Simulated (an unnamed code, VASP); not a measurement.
# Cross-check of InAs between VASP and the unnamed code, part 3 of 3

One calculation is typed for both programs; each brings its own data sets. How far apart do they land? The cell is taken from a series of runs on this material, whose earlier steps may have relaxed, scaled, displaced or heated it; both programs get it as it stands.

VASP 6.6.1 and the unnamed code.

So far: The starting structure; the unnamed code: zone-centre phonons, PBEsol; VASP: zone-centre phonons, PBEsol.

**3. VASP: zone-centre phonons, PBEsol (continued)**

Level of this step: PBEsol; plane waves and PAW (As, In_d) (VASP).

Numbers of over 12 decimals in the logs are rounded to 6 here.

From OUTCAR (step 3):

```text
ion  position               nearest neighbor table
   1  0.750  0.750  0.750-   2 2.60   2 2.60   2 2.60   2 2.60
   2  0.000  0.000  0.000-   1 2.60   1 2.60   1 2.60   1 2.60

  LATTYP: Found a trigonal (rhomboedric) cell.
 ALAT       =     4.2458269163
 COS(alpha) =     0.4998153693

 Subroutine GETGRP returns: Found  6 space group operations
 (whereof  6 operations were pure point group operations)

The static configuration has the point symmetry C_3v.

   k-points           NKPTS =   1728   k-points in BZ     NKDIM =   1728   number of bands    NBANDS=     15

   dimension x,y,z NGX =    32 NGY =   32 NGZ =   32
   dimension x,y,z NGXF=    64 NGYF=   64 NGZF=   64

   ENCUT  =  500.0 eV  36.75 Ry    6.06 a.u.   7.74  7.74  7.74*2*pi/ulx,y,z

   NELECT =      18.0000    total number of electrons

 k-points in reciprocal lattice and weights: Points of the shifted mesh
   0.04166667  0.04166667  0.04166667       0.001
   0.04166667  0.04166667  0.12500000       0.001
   0.04166667  0.04166667  0.20833333       0.001
   0.04166667  0.04166667  0.29166667       0.001
   0.04166667  0.04166667  0.37500000       0.001
   0.04166667  0.04166667  0.45833333       0.001
   0.04166667  0.04166667  0.54166667       0.001
   0.04166667  0.04166667  0.62500000       0.001
   0.04166667  0.04166667  0.70833333       0.001
[...]
0.95833333  0.95833333  0.87500000       0.001
   0.95833333  0.95833333  0.95833333       0.001

 average (electrostatic) potential at core
       1 -49.3096       2 -96.2471

  Total        0.8778002      0.8778002      0.8778002      0.0005402      0.0005402      0.0005402
  in kB       25.9785057     25.9785057     25.9785057      0.0159861      0.0159861      0.0159861
  external PRESSURE =      25.9785057 kB  Pullay stress =       0.0000000 kB

  energy-cutoff  :      500.00
  volume of cell :       54.14
      direct lattice vectors                 reciprocal lattice vectors
    -0.000554282  3.002252979  3.002252979    -0.166495481  0.166526226  0.166526226
     3.002252979 -0.000554282  3.002252979     0.166526226 -0.166495481  0.166526226
     3.002252979  3.002252979 -0.000554282     0.166526226  0.166526226 -0.166495481

 POSITION                                       TOTAL-FORCE (eV/Angst)
 -----------------------------------------------------------------------------------
      4.50281      4.50281      4.50281        -0.000182     -0.000182     -0.000182
      0.00015      0.00015      0.00015         0.000182      0.000182      0.000182
 -----------------------------------------------------------------------------------
    total drift:                                0.000010      0.000010      0.000010

 Eigenvectors and eigenvalues of the dynamical matrix
 ----------------------------------------------------

   1 f  =    6.638495 THz    41.710894 2PiTHz  221.436358 cm-1    27.454597 meV
             X         Y         Z           dx          dy          dz
      4.502812  4.502812  4.502812     0.449460    0.449460    0.449460
      0.000152  0.000152  0.000152    -0.362380   -0.362380   -0.362380

   2 f  =    6.636569 THz    41.698794 2PiTHz  221.372118 cm-1    27.446632 meV
             X         Y         Z           dx          dy          dz
      4.502812  4.502812  4.502812    -0.550488    0.550488    0.000000
      0.000152  0.000152  0.000152     0.443805   -0.443805    0.000000

   3 f  =    6.636569 THz    41.698794 2PiTHz  221.372118 cm-1    27.446632 meV
             X         Y         Z           dx          dy          dz
      4.502812  4.502812  4.502812     0.317824    0.317824   -0.635649
      0.000152  0.000152  0.000152    -0.256231   -0.256231    0.512462

   4 f/i=    0.006143 THz     0.038600 2PiTHz    0.204920 cm-1     0.025407 meV
             X         Y         Z           dx          dy          dz
      4.502812  4.502812  4.502812     0.362380    0.362380    0.362380
      0.000152  0.000152  0.000152     0.449460    0.449460    0.449460

   5 f/i=    0.006357 THz     0.039942 2PiTHz    0.212044 cm-1     0.026290 meV
             X         Y         Z           dx          dy          dz
      4.502812  4.502812  4.502812     0.466373   -0.049242   -0.417130
      0.000152  0.000152  0.000152     0.578480   -0.061079   -0.517401

   6 f/i=    0.006357 THz     0.039942 2PiTHz    0.212044 cm-1     0.026290 meV
             X         Y         Z           dx          dy          dz
      4.502812  4.502812  4.502812     0.212400   -0.510091    0.297691
      0.000152  0.000152  0.000152     0.263457   -0.632707    0.369250

 ELASTIC MODULI CONTR FROM IONIC RELAXATION (kBar)
 Direction    XX          YY          ZZ          XY          YZ          ZX
 --------------------------------------------------------------------------------
 XX          -0.0006     -0.0000     -0.0000      0.0304      0.4307     -0.0175
 YY          -0.0000     -0.0006     -0.0000     -0.0175      0.0304      0.4307
 ZZ          -0.0000     -0.0000     -0.0006      0.4307     -0.0175      0.0304
 XY           0.0304     -0.0175      0.4307   -310.9626      0.7345      0.7345
 YZ           0.4307      0.0304     -0.0175      0.7345   -310.9626      0.7345
 ZX          -0.0175      0.4307      0.0304      0.7345      0.7345   -310.9626
 --------------------------------------------------------------------------------
```

**4. Differences**

Known differences besides the potentials themselves: the data sets hold 28 valence electrons in the unnamed code (on its PAW soft_1 files) and 18 in VASP; the cutoff is 420 eV in the unnamed code and 500 eV in VASP; the unnamed code makes its cores anew for this functional, VASP keeps those of its PBE data sets. Total energies have different zeros and are not compared.

The two programs side by side:

```
                  quantity  unnamed  VASP  difference
optical mode 1 to 3 (cm⁻¹)   221.1  221.4     -0.15 %
```

Modes are paired by rising frequency, not by their patterns, so a pair may set unlike modes beside each other; they are those without the splitting of longitudinal modes.

**5. What came out**

```
r.m.s. difference of the optical zone-centre modes, each program's sorted by frequency (zone-centre phonons, PBEsol) : 0.32 cm⁻¹
```

**Reading.** The r.m.s. difference of the optical zone-centre modes, each program's sorted by frequency is 0.32 cm⁻¹ (zone-centre phonons, PBEsol). The data sets hold unlike numbers of valence electrons (28 in the unnamed code and 18 in VASP), so part of the differences may come from the potentials. How closely two codes agree says nothing of how well the functional describes the real material.

What the underlying runs cost (DFPT phonons, PBEsol, InAs, 2 atoms, k-mesh 12×12×12), on shared hosts:

| program | cutoff | hardware | wall time |
| --- | --- | --- | --- |
| VASP | 500 eV | 2 MPI ranks of Intel Xeon Platinum 8488C (Sapphire Rapids) | not given |
| unnamed code | 420 eV | 4 threads of Intel Xeon 6975P-C (Granite Rapids) | 23 s |

[Lines on the potential files, build, host, timing and source positions are cut from VASP's logs without a mark.]

[Logs are printed without paths, hosts, clocks, repeated set-up lines and the standing remarks that a program may print on its own settings, such as how far it seeks lower states.]

[Hosts, paths, dates, database ids (printed as entryN), source tags and the programs' standing remarks are cut or masked in the printed files.]

[VASP runs that did not converge can be left out without a line of their own.]
